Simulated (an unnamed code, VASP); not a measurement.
**Cross-check of BaS between VASP and the unnamed code**

Aim: how closely do two programs agree when they are given the same cell, functional and k mesh?

Method: plane waves, with VASP 6.6.1 beside it; band structure at r2SCAN-EpsX, in the unnamed code.

## 1. Starting point

Symmetry: Fm-3m, No. 225, cubic system. Conventional cell: a = 6.388 Å, b = 6.388 Å, c = 6.388 Å, α = 90.00°, β = 90.00°, γ = 90.00°. Ba has 6 S at 3.19 Å nearest. Nearest to S lie 6 Ba at 3.19 Å. Farther neighbours and most contacts between anions are not listed.

Structure file:

```cif
data_structure
_symmetry_space_group_name_H-M 'P 1'
_symmetry_Int_Tables_number 1
_cell_length_a 4.5166
_cell_length_b 4.5166
_cell_length_c 4.5166
_cell_angle_alpha 60.000
_cell_angle_beta 60.000
_cell_angle_gamma 60.000
_cell_volume 65.15
loop_
_atom_site_label
_atom_site_type_symbol
_atom_site_fract_x
_atom_site_fract_y
_atom_site_fract_z
_atom_site_occupancy
Ba1 Ba 0.00000 0.00000 0.00000 1
S2 S 0.50000 0.50000 0.50000 1
```

## 2. VASP: band structure, r2SCAN-EpsX

Levels along a path test the potential and the projectors away from the mesh points.

Lines of VASP's logs that name or quote its potential files are left out.

Input file INCAR:

```
SYSTEM = BaS
PREC = Accurate
ENCUT = 350
EDIFF = 1E-06
NELM = 100
ISMEAR = 0
SIGMA = 0.03
LREAL = .FALSE.
ALGO = Normal
LHFCALC = .TRUE.
AEXX = 0.197
METAGGA = R2SCAN
LASPH = .TRUE.
NBANDS = 14
PRECFOCK = Fast
HFRCUT = -1
LORBIT = 11
LWAVE = .FALSE.
LCHARG = .FALSE.
KPAR = 4
```

Input file POSCAR:

```
BaS
1.0
    0.0000000000      3.1937500000      3.1937500000
    3.1937500000      0.0000000000      3.1937500000
    3.1937500000      3.1937500000      0.0000000000
Ba S
1 1
Direct
    0.0000000000      0.0000000000      0.0000000000
    0.5000000000      0.5000000000      0.5000000000
```

Input file KPOINTS:

```
Automatic mesh
0
Gamma
4 4 4
0 0 0
```

Input file KPOINTS_OPT:

```
Line mode
10
Line-mode
Reciprocal
  0.00000000   0.00000000   0.00000000 GAMMA
  0.50000000   0.00000000   0.50000000 X

  0.50000000   0.00000000   0.50000000 X
  0.50000000   0.25000000   0.75000000 W

  0.50000000   0.25000000   0.75000000 W
  0.37500000   0.37500000   0.75000000 K

  0.37500000   0.37500000   0.75000000 K
  0.00000000   0.00000000   0.00000000 GAMMA

  0.00000000   0.00000000   0.00000000 GAMMA
  0.50000000   0.50000000   0.50000000 L

  0.50000000   0.50000000   0.50000000 L
  0.62500000   0.25000000   0.62500000 U

  0.62500000   0.25000000   0.62500000 U
  0.50000000   0.25000000   0.75000000 W

  0.50000000   0.25000000   0.75000000 W
  0.50000000   0.50000000   0.50000000 L

  0.50000000   0.50000000   0.50000000 L
  0.37500000   0.37500000   0.75000000 K

  0.62500000   0.25000000   0.62500000 U
  0.50000000   0.00000000   0.50000000 X
```

The projector-augmented-wave data sets are Ba_sv and S (PBE family, release 64).

Command:

```console
$ mpirun -np 4 vasp_std
```

Numbers of over 12 decimals in the logs are rounded to 6 here.

Log:

```text
[banner, memory and clock lines left out]
running    4 mpi-ranks, on    1 nodes
 distrk:  each k-point on    1 cores,    4 groups
 distr:  one band on    1 cores,    1 groups

 POSCAR found type information on POSCAR BaS
 POSCAR found :  2 types and       2 ions
|                                                                             |
|               ----> ADVICE to this user running VASP <----                  |
|                                                                             |
|     You enforced a specific xc type in the INCAR file but a different       |
|     [... a line on the potential file left out ...]
|     I HOPE YOU KNOW WHAT YOU ARE DOING!                                     |
|                                                                             |

 LDA part: xc-table for (None), standard interpolation
 found WAVECAR, reading the header
 POSCAR, INCAR and KPOINTS ok, starting setup
 FFT: planning ... GRIDC
 FFT: planning ... GRID_SOFT
 FFT: planning ... GRID
 HFRCUT set to (new)   9.984846
 reading WAVECAR
 the WAVECAR file was read successfully
 initial charge from wavefunction
 entering main loop
       N       E                     dE             d eps       ncg     rms          rms(c)
DAV:   1    -0.350560140115E+02   -0.35056E+02   -0.92094E-01   248   0.809E+00    0.295E+00
DAV:   2    -0.350628308670E+02   -0.68169E-02   -0.47511E-02   272   0.158E+00    0.200E+00
DAV:   3    -0.350571930578E+02    0.56378E-02   -0.85644E-03   248   0.655E-01    0.129E+00
DAV:   4    -0.350568135049E+02    0.37955E-03   -0.25687E-03   278   0.333E-01    0.865E-01
DAV:   5    -0.350567886367E+02    0.24868E-04   -0.33484E-04   296   0.121E-01    0.533E-01
DAV:   6    -0.350567698313E+02    0.18805E-04   -0.50791E-05   260   0.528E-02    0.298E-01
DAV:   7    -0.350567696366E+02    0.19471E-06   -0.19505E-05   248   0.342E-02    0.156E-01
DAV:   8    -0.350567715600E+02   -0.19234E-05   -0.52343E-06   260   0.194E-02    0.811E-02
DAV:   9    -0.350567726016E+02   -0.10416E-05   -0.17403E-06   192   0.124E-02    0.438E-02
DAV:  10    -0.350567732104E+02   -0.60882E-06   -0.94911E-07   172   0.960E-03
   1 F= -.35056773E+02 E0= -.35056773E+02  d E =-.162993E-27
 Start KPOINTS_OPT (optional k-point list driver)
k-point batch [1-8\100]
       N       E                     dE             ncg
DAV:   1    -0.418139119370E+03   -0.16615E+04      224
DAV:   2    -0.110347133827E+04   -0.68533E+03      284
DAV:   3    -0.116152725090E+04   -0.58056E+02      282
DAV:   4    -0.116258043908E+04   -0.10532E+01      300
DAV:   5    -0.116259327962E+04   -0.12841E-01      302
DAV:   6    -0.116259338615E+04   -0.10654E-03      318
DAV:   7    -0.116259338697E+04   -0.81789E-06      222
[...]
k-point batch [97-100\100]
       N       E                     dE             ncg
DAV:   1     0.144058386937E+04   -0.20544E+04      112
DAV:   2     0.113355480611E+04   -0.30703E+03      144
DAV:   3     0.110724874576E+04   -0.26306E+02      142
DAV:   4     0.110668824385E+04   -0.56050E+00      160
DAV:   5     0.110667331984E+04   -0.14924E-01      160
DAV:   6     0.110667286514E+04   -0.45470E-03      154
DAV:   7     0.110667285078E+04   -0.14362E-04      148
DAV:   8     0.110667285030E+04   -0.48164E-06      132
```

OUTCAR, selected parts (step 2):

```text
ion  position               nearest neighbor table
   1  0.000  0.000  0.000-   2 3.19   2 3.19   2 3.19   2 3.19   2 3.19   2 3.19
   2  0.500  0.500  0.500-   1 3.19   1 3.19   1 3.19   1 3.19   1 3.19   1 3.19

  LATTYP: Found a face centered cubic cell.
 ALAT       =     6.3875000000

 Subroutine GETGRP returns: Found 48 space group operations
 (whereof 48 operations were pure point group operations)

The static configuration has the point symmetry O_h .

 Found      8 irreducible k-points:

   k-points           NKPTS =      8   k-points in BZ     NKDIM =     64   number of bands    NBANDS=     14

   dimension x,y,z NGX =    28 NGY =   28 NGZ =   28
   dimension x,y,z NGXF=    56 NGYF=   56 NGZF=   56

   ENCUT  =  350.0 eV  25.72 Ry    5.07 a.u.   6.89  6.89  6.89*2*pi/ulx,y,z

   NELECT =      16.0000    total number of electrons

 k-points in reciprocal lattice and weights: Automatic mesh
   0.00000000  0.00000000  0.00000000       0.016
   0.25000000  0.00000000  0.00000000       0.125
   0.50000000  0.00000000  0.00000000       0.062
   0.25000000  0.25000000  0.00000000       0.094
   0.50000000  0.25000000  0.00000000       0.375
  -0.25000000  0.25000000  0.00000000       0.188
   0.50000000  0.50000000  0.00000000       0.047
  -0.25000000  0.50000000  0.25000000       0.094

  exchange ACFDT corr.  =         0.00000000  see jH, gK, PRB 81, 115126

 average (electrostatic) potential at core
       1 -37.6392       2 -86.6871

 E-fermi :   0.7184

 k-point     1 :       0.0000    0.0000    0.0000
  band No.  band energies     occupation
    ...
      4     -11.4279      2.00000
      5     -11.0657      2.00000
      6       0.4922      2.00000
      7       0.4922      2.00000
      8       0.4922      2.00000
      9       5.8065      0.00000
     10       6.0580      0.00000
     11       6.0580      0.00000
     12       6.0580      0.00000
     13       7.0925      0.00000
    ...

 k-point     2 :       0.2500    0.0000    0.0000
  band No.  band energies     occupation
    ...
      4     -11.4457      2.00000
      5     -10.0311      2.00000
      6      -0.7098      2.00000
      7      -0.1653      2.00000
      8      -0.1653      2.00000
      9       6.2508      0.00000
     10       7.0197      0.00000
     11       7.0197      0.00000
     12       7.6596      0.00000
     13       8.8068      0.00000
    ...

 k-point     3 :       0.5000    0.0000    0.0000
  band No.  band energies     occupation
    ...
      4     -11.4622      2.00000
      5      -9.5001      2.00000
      6      -1.5862      2.00000
      7      -0.6737      2.00000
      8      -0.6737      2.00000
      9       7.7838      0.00000
     10       7.8694      0.00000
     11       8.7573      0.00000
     12       8.7573      0.00000
     13      11.3439      0.00000
    ...

  energy-cutoff  :      350.00
  volume of cell :       65.15
      direct lattice vectors                 reciprocal lattice vectors
     0.000000000  3.193750000  3.193750000    -0.156555773  0.156555773  0.156555773
     3.193750000  0.000000000  3.193750000     0.156555773 -0.156555773  0.156555773
     3.193750000  3.193750000  0.000000000     0.156555773  0.156555773 -0.156555773

 POSITION                                       TOTAL-FORCE (eV/Angst)
 -----------------------------------------------------------------------------------
      0.00000      0.00000      0.00000        -0.000000      0.000000      0.000000
      3.19375      3.19375      3.19375         0.000000     -0.000000     -0.000000
 -----------------------------------------------------------------------------------
    total drift:                               -0.000000      0.000000     -0.000001

  FREE ENERGIE OF THE ION-ELECTRON SYSTEM (eV)
  ---------------------------------------------------
  free  energy   TOTEN  =       -35.0567732104 eV

  energy  without entropy=      -35.0567732104  energy(sigma->0) =      -35.05677321

 total charge
# of ion       s       p       d       tot
------------------------------------------
    1        2.014   5.632   0.238   7.884
    2        1.308   2.467   0.000   3.775
--------------------------------------------------
tot          3.322   8.099   0.238  11.659

[... 3 further parts left out ...]
```

The k-mesh is coarse for unscreened exact exchange, which converges slowly with it. Harder data sets than Ba_sv exist (the GW ones), and pressures, volumes and forces can shift noticeably with them. The PAW data sets were made with PBE, which is usual practice but a small mismatch for other functionals.

(Part 1 of 2 ends here.)

[Lines on the potential files, build, host, timing and source positions are cut from VASP's logs without a mark.]

[Logs are printed without paths, hosts, clocks, repeated set-up lines and the standing remarks that a program may print on its own settings, such as how far it seeks lower states.]

[Hosts, paths, dates, database ids (printed as entryN), source tags and the programs' standing remarks are cut or masked in the printed files.]
